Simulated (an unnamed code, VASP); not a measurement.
# Pb (fcc) in two plane-wave programs

Aim: how closely do two programs agree when they are given the same cell, functional and k mesh? The cell is taken from a series of runs on this material, whose earlier steps may have relaxed, scaled, displaced or heated it; both programs get it as it stands.

Calculated with the unnamed code; plane waves, with VASP 6.6.1 beside it; HSE06.

**1. Set-up**

Symmetry: Fm-3m, No. 225, cubic system. The conventional cell has a = 5.041 Å, b = 5.041 Å, c = 5.041 Å, α = 90.00°, β = 90.00°, γ = 90.00°. Nearest to Pb lie 12 Pb at 3.56 Å.

**2. VASP: single point, HSE06**

A single point takes one fixed geometry, so differences don't come from the geometry; what else differs is listed under the comparison.

Lines of VASP's logs that name or quote its potential files are left out.

The run reads the wave functions of an earlier VASP run, which isn't shown here.

INCAR reads:

```
SYSTEM = Pb
PREC = Accurate
ENCUT = 400
EDIFF = 1E-06
NELM = 100
ISMEAR = -1
SIGMA = 0.05
LREAL = .FALSE.
ALGO = Normal
LHFCALC = .TRUE.
AEXX = 0.25
GGA = PE
HFSCREEN = 0.208
LASPH = .TRUE.
NBANDS = 13
PRECFOCK = Fast
LORBIT = 11
LWAVE = .FALSE.
LCHARG = .FALSE.
KPAR = 8
ISIF = 2
```

POSCAR reads:

```
Pb
1.0
    0.0000000000      2.5202944921      2.5202944921
    2.5202944921      0.0000000000      2.5202944921
    2.5202944921      2.5202944921      0.0000000000
Pb
1
Direct
    0.0000000000      0.0000000000      0.0000000000
```

KPOINTS reads:

```
Automatic mesh
0
Gamma
8 8 8
0 0 0
```

The projector-augmented-wave data sets are Pb_d (PBE family, release 64).

Launch:

```sh
$ mpirun -np 8 vasp_std
```

Numbers of over 12 decimals in the logs are rounded to 6 here.

The program printed:

```text
[banner, memory and clock lines left out]
running    8 mpi-ranks, on    1 nodes
 distrk:  each k-point on    1 cores,    8 groups
 distr:  one band on    1 cores,    1 groups

 POSCAR found type information on POSCAR Pb
 POSCAR found :  1 types and       1 ions
|                                                                             |
|           W    W    AA    RRRRR   N    N  II  N    N   GGGG   !!!           |
|           W    W   A  A   R    R  NN   N  II  NN   N  G    G  !!!           |
|           W    W  A    A  R    R  N N  N  II  N N  N  G       !!!           |
|           W WW W  AAAAAA  RRRRR   N  N N  II  N  N N  G  GGG   !            |
|           WW  WW  A    A  R   R   N   NN  II  N   NN  G    G                |
|           W    W  A    A  R    R  N    N  II  N    N   GGGG   !!!           |
|                                                                             |
|     For optimal performance we recommend to set                             |
|       NCORE = 2 up to number-of-cores-per-socket                            |
|     NCORE specifies how many cores store one orbital (NPAR=cpu/NCORE).      |
|     This setting can greatly improve the performance of VASP for DFT.       |
|     The default, NCORE=1 might be grossly inefficient on modern             |
|     multi-core architectures or massively parallel machines. Do your        |
|     Unfortunately you need to use the default for GW and RPA                |
|     calculations (for HF NCORE is supported but not extensively tested      |
|     yet).                                                                   |
|                                                                             |

 LDA part: xc-table for (Slater+PW92), standard interpolation
 found WAVECAR, reading the header
 POSCAR, INCAR and KPOINTS ok, starting setup
 FFT: planning ... GRIDC
 FFT: planning ... GRID_SOFT
 FFT: planning ... GRID
 reading WAVECAR
 the WAVECAR file was read successfully
 initial charge from wavefunction
 entering main loop
       N       E                     dE             d eps       ncg     rms          rms(c)
DAV:   1    -0.409568920173E+01   -0.40957E+01   -0.19799E-01   874   0.744E+00    0.349E-01
DAV:   2    -0.409646898022E+01   -0.77978E-03   -0.62183E-03   959   0.822E-01    0.204E-01
DAV:   3    -0.409625416588E+01    0.21481E-03   -0.10535E-03  1009   0.538E-01    0.102E-01
DAV:   4    -0.409627522071E+01   -0.21055E-04   -0.14821E-04  1114   0.206E-01    0.555E-02
DAV:   5    -0.409629273129E+01   -0.17511E-04   -0.14778E-05  1007   0.642E-02    0.322E-02
DAV:   6    -0.409630068529E+01   -0.79540E-05   -0.23810E-06   892   0.208E-02    0.194E-02
DAV:   7    -0.409630428512E+01   -0.35998E-05   -0.47591E-07   587   0.795E-03    0.118E-02
DAV:   8    -0.409630608339E+01   -0.17983E-05   -0.33505E-07   537   0.607E-03    0.736E-03
DAV:   9    -0.409630705507E+01   -0.97168E-06   -0.16043E-07   527   0.526E-03
   1 F= -.40963071E+01 E0= -.40955107E+01  d E =-.159274E-02
```

Parts of OUTCAR (step 2):

```text
ion  position               nearest neighbor table
   1  0.000  0.000  0.000-

  LATTYP: Found a face centered cubic cell.
 ALAT       =     5.0405889842

 Subroutine GETGRP returns: Found 48 space group operations
 (whereof 48 operations were pure point group operations)

The static configuration has the point symmetry O_h .

 Found     29 irreducible k-points:

   k-points           NKPTS =     29   k-points in BZ     NKDIM =    512   number of bands    NBANDS=     13

   dimension x,y,z NGX =    24 NGY =   24 NGZ =   24
   dimension x,y,z NGXF=    48 NGYF=   48 NGZF=   48

   ENCUT  =  400.0 eV  29.40 Ry    5.42 a.u.   5.81  5.81  5.81*2*pi/ulx,y,z

   NELECT =      14.0000    total number of electrons

 k-points in reciprocal lattice and weights: Automatic mesh
   0.00000000  0.00000000  0.00000000       0.002
   0.12500000  0.00000000  0.00000000       0.016
   0.25000000  0.00000000  0.00000000       0.016
   0.37500000  0.00000000  0.00000000       0.016
   0.50000000  0.00000000  0.00000000       0.008
   0.12500000  0.12500000  0.00000000       0.012
   0.25000000  0.12500000  0.00000000       0.047
   0.37500000  0.12500000  0.00000000       0.047
   0.50000000  0.12500000  0.00000000       0.047
[...]
-0.37500000  0.50000000  0.12500000       0.023
  -0.25000000  0.50000000  0.25000000       0.012

  exchange ACFDT corr.  =         0.00000000  see jH, gK, PRB 81, 115126

 average (electrostatic) potential at core
       1 -85.0553

 E-fermi :   6.5407

 k-point     1 :       0.0000    0.0000    0.0000
  band No.  band energies     occupation
    ...
      2     -12.3554      2.00000
      3     -12.3554      2.00000
      4     -12.2309      2.00000
      5     -12.2309      2.00000
      6      -6.0823      2.00000
      7      14.3473      0.00000
      8      14.3473      0.00000
      9      14.3473      0.00000
     10      17.0356      0.00000
     11      18.0193      0.00000
    ...

 k-point     2 :       0.1250    0.0000    0.0000
  band No.  band energies     occupation
    ...
      2     -12.3377      2.00000
      3     -12.3377      2.00000
      4     -12.2304      2.00000
      5     -12.2304      2.00000
      6      -5.7635      2.00000
      7      11.4325      0.00000
      8      13.9855      0.00000
      9      13.9855      0.00000
     10      16.4351      0.00000
     11      19.3508      0.00000
    ...

 k-point     3 :       0.2500    0.0000    0.0000
  band No.  band energies     occupation
    ...
      2     -12.3235      2.00000
      3     -12.3235      2.00000
      4     -12.1996      2.00000
      5     -12.1996      2.00000
      6      -4.8142      2.00000
      7       7.3897      0.00000
      8      13.2891      0.00000
      9      13.2891      0.00000
     10      15.9795      0.00000
     11      18.6046      0.00000
    ...

  Total       -0.2548140     -0.2548140     -0.2548140      0.0000000     -0.0000000      0.0000000
  in kB      -12.7511671    -12.7511671    -12.7511671      0.0000000     -0.0000000      0.0000000
  external PRESSURE =     -12.7511671 kB  Pullay stress =       0.0000000 kB

  energy-cutoff  :      400.00
  volume of cell :       32.02
      direct lattice vectors                 reciprocal lattice vectors
     0.000000000  2.520294492  2.520294492    -0.198389514  0.198389514  0.198389514
     2.520294492  0.000000000  2.520294492     0.198389514 -0.198389514  0.198389514
     2.520294492  2.520294492  0.000000000     0.198389514  0.198389514 -0.198389514

 POSITION                                       TOTAL-FORCE (eV/Angst)
 -----------------------------------------------------------------------------------
      0.00000      0.00000      0.00000         0.000000     -0.000000     -0.000000
 -----------------------------------------------------------------------------------
    total drift:                                0.000001      0.000002      0.000001

  FREE ENERGIE OF THE ION-ELECTRON SYSTEM (eV)
  ---------------------------------------------------
  free  energy   TOTEN  =        -4.0963070551 eV

  energy  without entropy=       -4.0947143137  energy(sigma->0) =       -4.09551068

 total charge
# of ion       s       p       d       tot
------------------------------------------
    1        1.425   0.714   9.809  11.948

[... 3 further parts left out ...]
```

The run ends at a pressure of -1.28 GPa.

**3. The unnamed code: single point, HSE06**

The unnamed code runs on its default PAW (the set named soft_2) files.

The same cell, functional, mesh and smearing now go to the unnamed code.

input.yaml reads:

```yaml
crystal:
  lattice:
    - [0.0, 2.5202944921, 2.5202944921]
    - [2.5202944921, 0.0, 2.5202944921]
    - [2.5202944921, 2.5202944921, 0.0]
  atoms:
    - { symbol: Pb, position: [0.0, 0.0, 0.0] }
basis:
  ecutwfc: 420
  xc_grid: 2
hamiltonian:
  xc: hse06
kpoints:
  mp_grid: { grid: [8, 8, 8] }
scf:
  occupations: { method: fermi_dirac, width: 0.05 }
  max_iter: 150
output:
  forces: true
  stress: true
checkpoint:
  write: "../hse06.run"
  compress: false
  write_wavefunctions: false
  write_every: 100000
```

Launch:

```sh
$ dft run input.yaml --threads 4 --pin off --max-ram 9420MiB --backend cpu --events-out ev --progress --plain --runs-dir out
```

The program printed:

```text
Warning: output.stress: scf.convergence.dr2_threshold = 1e-7 eV (the SCF's general default) is looser than the 1e-10 eV advised for a printed stress (1e-10 eV for each atom of the cell: 1). What an SCF threshold leaves in a stress goes as its square root, and in the free energy as the threshold itself, and one threshold admits the most on a small cell: [figures from the program's tests cut] Set scf.convergence.dr2_threshold to 1e-10 eV or tighter. The threshold is an SCF's pass mark: one that does not reach it within its budget of iterations ends unconverged, or closes short of it on a stop that the run arms, and scf.convergence.dr2_threshold's page says what that costs each kind of run
Warning: output.stress: scf.exx.energy_threshold = 1e-6 eV is looser than the 1e-8 eV advised for a stress under a hybrid functional (1e-8 eV for each atom of the cell: 1). Every SCF of the exchange loop can meet its threshold on dr2 while the loop round them stops early: no threshold on dr2 bounds what that leaves in the stress. Set scf.exx.energy_threshold to 1e-8 eV or tighter. The threshold is the loop's pass mark: a loop that does not reach it within its budget of cycles ends unconverged, and scf.exx.energy_threshold's page has the law
Engine: dft, aarch64-unknown-linux-gnu
Pseudopotentials: kind: paw
Pseudopotential: Pb, paw, valence charge 14, recommended cutoff 420 eV (normal), Pb.paw
Functional definition: HSE06
  parameter a = 0.25
  parameter omega = 0.11/bohr
  exchange = pbe_x - a*pbe_x_sr(omega) + a*exact_x_sr(omega)
  correlation = pbe_c
Crystal: 1 atoms, lattice volume = 32.017 Å³
Basis set: ecut = 420 eV, 609 PW (Γ), exchange–correlation on 48×48×48 points (8 copies of the dense FFT grid, shifted against one another)
Bands: 11, of which v1, the nominal top of the filled ones, is band 7 counted from 1 (6 counted from 0)
Symmetry: 48 space group operations
Space group: Fm-3m (ITA 225), of the structure as read, at distance tolerance 3.2e-5 Å
k-points: 29 of 512
Non-local potential: Pb, projectors of the file, l = 0: 2, l = 1: 2, l = 2: 2, l = 3: 2
PAW form: soft (Blöchl's): semilocal exchange-correlation on the pseudo side does not see the compensation charge
PAW frozen core: Pb, regenerated for the run's functional, and the local potential with it (the file was generated under x = pbe(κ = 0.804, μ = 0.219515), c = pbe(β = 0.066725))
PAW one-centre angular grid: Pb, 590 points (default); XC on 64 Gauss nodes
Initial density: superposition of atomic densities (neutral atoms: chi_scale 0, normalization atom), corrected by the library's trained network
Initial wavefunctions: pseudopotential atomic-orbital guess
Functional: x = pbe(κ = 0.804, μ = 0.219515), c = pbe(β = 0.066725), warm-up for x = pbe(κ = 0.804, μ = 0.219515) + 0.25 (exact − pbe) at short range (hse, ω = 0.207870 Å⁻¹), c = pbe(β = 0.066725); HSE06 as pw.x's `hse` composes it (authors' and Libxc's form: `xc: wpbeh`)
SCF iter   1: F=—  HF=-11906.432016 eV  |F-HF|=—  |Δ(HF+E_count)|=         —  Δρ=6.15e-4  dr2=1.24e-4  ethr=1.77e-3  ⟨swp⟩=10.5  Hψ=1560  notcnv=0
preconditioner: auto → none  [insulator: Δε(μ)=0.348 eV  Ē_g=19.735 eV  σ=0.050 eV  W_gap=0.94  n_scr=8 (ndim 8)  ℏωp=24.6 eV  f_vac=0.000  D(μ)=0.15/eV (n_scr^D=0)]
iter 2 solved again at ethr=6.41e-8 eV; its pass at ethr=8.87e-7 eV (dr2=8.98e-6 eV) is discarded
SCF iter   2: F=—  HF=-11906.432166 eV  |F-HF|=—  |Δ(HF+E_count)|=   1.50e-4  Δρ=2.40e-4  dr2=8.98e-6  ethr=6.41e-8  ⟨swp⟩=2.3  Hψ=1539  notcnv=0  defer=2
SCF iter   3: F=—  HF=-11906.432185 eV  |F-HF|=—  |Δ(HF+E_count)|=   1.91e-5  Δρ=1.12e-4  dr2=1.92e-6  ethr=6.41e-8  ⟨swp⟩=3.8  Hψ=598  notcnv=0  defer=2
SCF iter   4: F=-11906.432189 eV  HF=-11906.432189 eV  |F-HF|=7.93e-10  |Δ(HF+E_count)|=   4.03e-6  Δρ=7.03e-6  dr2=5.59e-9  ethr=1.37e-8  ⟨swp⟩=3.7  Hψ=610  notcnv=0  defer=1
SCF 1 converged in 4 iterations: F = -11906.432189 eV  dr2 = 5.59e-9
  greatest PAW one-centre occupation: 0.978 electrons in one spin orbital (limit 2), on the Pb atom at site 0 (counted from 0), in its partial waves of l = 2
Initial density: handed on by an earlier stage of this run
Initial wavefunctions: those handed on with the density
Functional: x = pbe(κ = 0.804, μ = 0.219515) + 0.25 (exact − pbe) at short range (hse, ω = 0.207870 Å⁻¹), c = pbe(β = 0.066725); HSE06 as pw.x's `hse` composes it (authors' and Libxc's form: `xc: wpbeh`)
Exchange kernel: α = 0.2500, screened, ω = 0.2079 Å⁻¹, Wigner–Seitz truncation, v(0) = 1046.9167 eV·Å³, q-mesh 8×8×8, nearest image of the exchange supercell L = 28.51 Å, pair-density grid 15×15×15, without the augmentation charges, whose exchange is taken in its separable form by FFT convolution over the k-point mesh (sized by the pseudopotential files, 20×20×20 at the most), smooth part of the exact exchange by density-matrix convolution
Frozen-core exchange: fock
iter 1 solved again at ethr=6.00e-5 eV; its pass at ethr=1.00e-1 eV (dr2=8.41e-3 eV) is discarded
SCF iter   1: F=—  HF=-11910.055834 eV  |F-HF|=—  |Δ(HF+E_count)|=         —  Δρ=6.49e-3  dr2=8.77e-3  ethr=6.00e-5  ⟨swp⟩=4.7  Hψ=1736  notcnv=0
preconditioner: auto → none  [insulator: Δε(μ)=0.365 eV  Ē_g=21.816 eV  σ=0.050 eV  W_gap=0.94  n_scr=8 (ndim 8)  ℏωp=24.6 eV  f_vac=0.000  D(μ)=0.13/eV (n_scr^D=0)]
SCF iter   2: F=—  HF=-11910.053353 eV  |F-HF|=—  |Δ(HF+E_count)|=   2.48e-3  Δρ=1.75e-3  dr2=6.26e-4  ethr=5.70e-5  ⟨swp⟩=3.0  Hψ=721  notcnv=0
SCF iter   3: F=—  HF=-11910.055081 eV  |F-HF|=—  |Δ(HF+E_count)|=   1.73e-3  Δρ=1.06e-3  dr2=1.86e-4  ethr=3.63e-6  ⟨swp⟩=4.0  Hψ=793  notcnv=0
SCF iter   4: F=—  HF=-11910.055062 eV  |F-HF|=—  |Δ(HF+E_count)|=   1.94e-5  Δρ=2.44e-4  dr2=1.57e-5  ethr=1.30e-6  ⟨swp⟩=2.0  Hψ=535  notcnv=0
SCF iter   5: F=—  HF=-11910.055062 eV  |F-HF|=—  |Δ(HF+E_count)|=   2.50e-7  Δρ=5.53e-6  dr2=2.17e-6  ethr=7.61e-8  ⟨swp⟩=2.7  Hψ=591  notcnv=0
SCF iter   6: F=-11910.055084 eV  HF=-11910.055084 eV  |F-HF|=7.30e-8  |Δ(HF+E_count)|=   2.25e-5  Δρ=4.92e-5  dr2=4.60e-7  ethr=5.28e-11  ⟨swp⟩=5.8  Hψ=1423  notcnv=0  defer=6
SCF 2 stopped early in 6 iterations: F = -11910.055084 eV  dr2 = 4.60e-7
  greatest PAW one-centre occupation: 0.979 electrons in one spin orbital (limit 2), on the Pb atom at site 0 (counted from 0), in its partial waves of l = 2
hybrid outer 1: dexx = +1.840e-3 eV, tail = 5.42e-6 eV
Exchange kernel: α = 0.2500, screened, ω = 0.2079 Å⁻¹, Wigner–Seitz truncation, v(0) = 1046.9167 eV·Å³, q-mesh 8×8×8, nearest image of the exchange supercell L = 28.51 Å, pair-density grid 15×15×15, without the augmentation charges, whose exchange is taken in its separable form by FFT convolution over the k-point mesh (sized by the pseudopotential files, 20×20×20 at the most), smooth part of the exact exchange by density-matrix convolution
Frozen-core exchange: fock
SCF iter   1: F=—  HF=-11910.055029 eV  |F-HF|=—  |Δ(HF+E_count)|=         —  Δρ=1.88e-5  dr2=1.47e-7  ethr=1.94e-7  ⟨swp⟩=3.2  Hψ=673  notcnv=0
preconditioner: auto → none  [insulator: Δε(μ)=0.354 eV  Ē_g=21.741 eV  σ=0.050 eV  W_gap=0.94  n_scr=8 (ndim 8)  ℏωp=24.6 eV  f_vac=0.000  D(μ)=0.14/eV (n_scr^D=0)]
SCF iter   2: F=-11910.055029 eV  HF=-11910.055029 eV  |F-HF|=3.20e-10  |Δ(HF+E_count)|=   1.44e-7  Δρ=6.66e-6  dr2=1.15e-8  ethr=8.08e-10  ⟨swp⟩=4.1  Hψ=879  notcnv=0
SCF 3 converged in 2 iterations: F = -11910.055029 eV  dr2 = 1.15e-8
  Residual-converged pass: ⟨swp⟩=3.2  Hψ=710  notcnv=0  max |occ|·‖R‖ = 2.4e-6 eV (tolerance 2.4e-6 eV)  dr2=1.15e-8  dr2_onsite=1.49e-9  max |Δocc| = 1.3e-11
hybrid outer 2: dexx = +2.833e-8 eV, tail = 2.72e-8 eV, Δε = 2.55e-3 eV (about 2.39e-4 eV left of the loop's levels)
hybrid SCF converged: 2 outer / 8 inner (+4 warm-up), last move |dexx| = 2.83e-8 eV, tail = 2.72e-8 eV
Stability not checked: this state was not tested for a lower state beside it, because the functional holds exact exchange (a hybrid, or Hartree-Fock), whose exchange loop this test does not read (fock_operator; see scf.lower_state_search)
Free energy (F): -11910.055029 eV
Frozen-core exchange: fock
Harris-Foulkes:  -11910.055029 eV  (|F-HF|=3.20e-10)
Internal energy: -11910.053419 eV  (E = F + TS)
E sigma→0 (E₀):  -11910.054224 eV
Entropy (-TS):   -0.001610 eV (-1.610 meV/atom)
Fermi energy:    10.027181 eV
--- Per-component energies (eV) ---
  E_band       = -69.884776
  E_kinetic    = 287.741129
  E_local      = -1051.330542  (includes V_loc(G=0)·N_el)
  E_nonlocal   = 349.461530
  E_hartree    = 418.207066
  E_xc         = -175.377610
  E_vxc        = -105.416524  (∫ρ·V_xc dr)
  E_exx        = -31.180857  (= α·E_x^exact, valence–valence)
  E_paw        = -10424.325322  (= ΣΔE_a)
  E_vpaw       = -324.390275  (= ΣTr[D̂ρ^β])
  E_aug_tail   = 0.000049  (compensation charges beyond the density's cutoff)
  E_ewald      = -1283.579773
  E_core_change = 0.330912  (= ΣΔE_core)
  E_smearing   = -0.001610  (= −TS)
  E_closure    = -0.000000  (closes the sum)
  Σ components = -11910.055029   (vs F -11910.055029, Δ=0.00e0)
--- Forces (eV/Å), atoms counted from 1 ---
  atom   1  Pb     0.00000000    -0.00000000    -0.00000000
  max |Σ_I F_I| component: 9.53e-31 eV/Å
--- Stress (GPa, compression-positive) ---
       -1.197452      -0.000000       0.000000
        0.000000      -1.197452       0.000000
       -0.000000      -0.000000      -1.197452
  P = ⅓ Tr σ = -1.1975 GPa (-11.975 kbar)
--- Band table (eV; the first three rows and the last of 29) ---
  k-point 0: bands = ["-8.8918", "-8.8918", "-8.8918", "-8.7668", "-8.7668", "-2.5910", "17.8273", "17.8273", "17.8273", "20.4614"]
  k-point 1: bands = ["-8.8925", "-8.8740", "-8.8740", "-8.7663", "-8.7663", "-2.2719", "14.9166", "17.4668", "17.4668", "19.8860"]
  k-point 2: bands = ["-8.8983", "-8.8597", "-8.8597", "-8.7356", "-8.7356", "-1.3221", "10.8757", "16.7703", "16.7703", "19.4454"]
  k-point 28: bands = ["-8.8788", "-8.8385", "-8.8385", "-8.7242", "-8.6184", "2.8461", "8.6567", "8.6567", "10.4478", "21.2917"]
  guard bands above this table: 1 of the run's 11 bands, where the rule asks 2: the bands that hold charge and the lowest empty level above them stay in the table. The solve was not asked for them (output.publish_guard_bands: true or output.eigenvalues: true publishes all)
```

Wall time 82 s (4 threads of Arm Neoverse V2, overloaded host).

The run ends at a pressure of -1.20 GPa.

**4. Differences**

Known differences besides the potentials themselves: exact exchange at q = 0 is treated differently, which shows on coarse meshes; VASP keeps PBE cores, the unnamed code makes them for the functional; the cutoff is 420 eV in the unnamed code and 400 eV in VASP; VASP takes a coarser grid for exact exchange (PRECFOCK = Fast). Total energies have different zeros and are not compared.

The two programs side by side:

```csv
quantity,unnamed code,VASP,difference
pressure (GPa),-1.20,-1.28,+0.08
```

**5. Results**

* difference in pressure (single point, HSE06): 0.078 GPa

The difference in pressure is 0.078 GPa (single point, HSE06), within the 1 GPa picked in this series as the mark of a large difference. How closely two codes agree says nothing of how well the functional describes the real material.

[Lines on the potential files, build, host, timing and source positions are cut from VASP's logs without a mark.]

[Logs are printed without paths, hosts, clocks, repeated set-up lines and the standing remarks that a program may print on its own settings, such as how far it seeks lower states.]

[Hosts, paths, dates, database ids (printed as entryN), source tags and the programs' standing remarks are cut or masked in the printed files.]

[VASP runs that did not converge can be left out without a line of their own.]
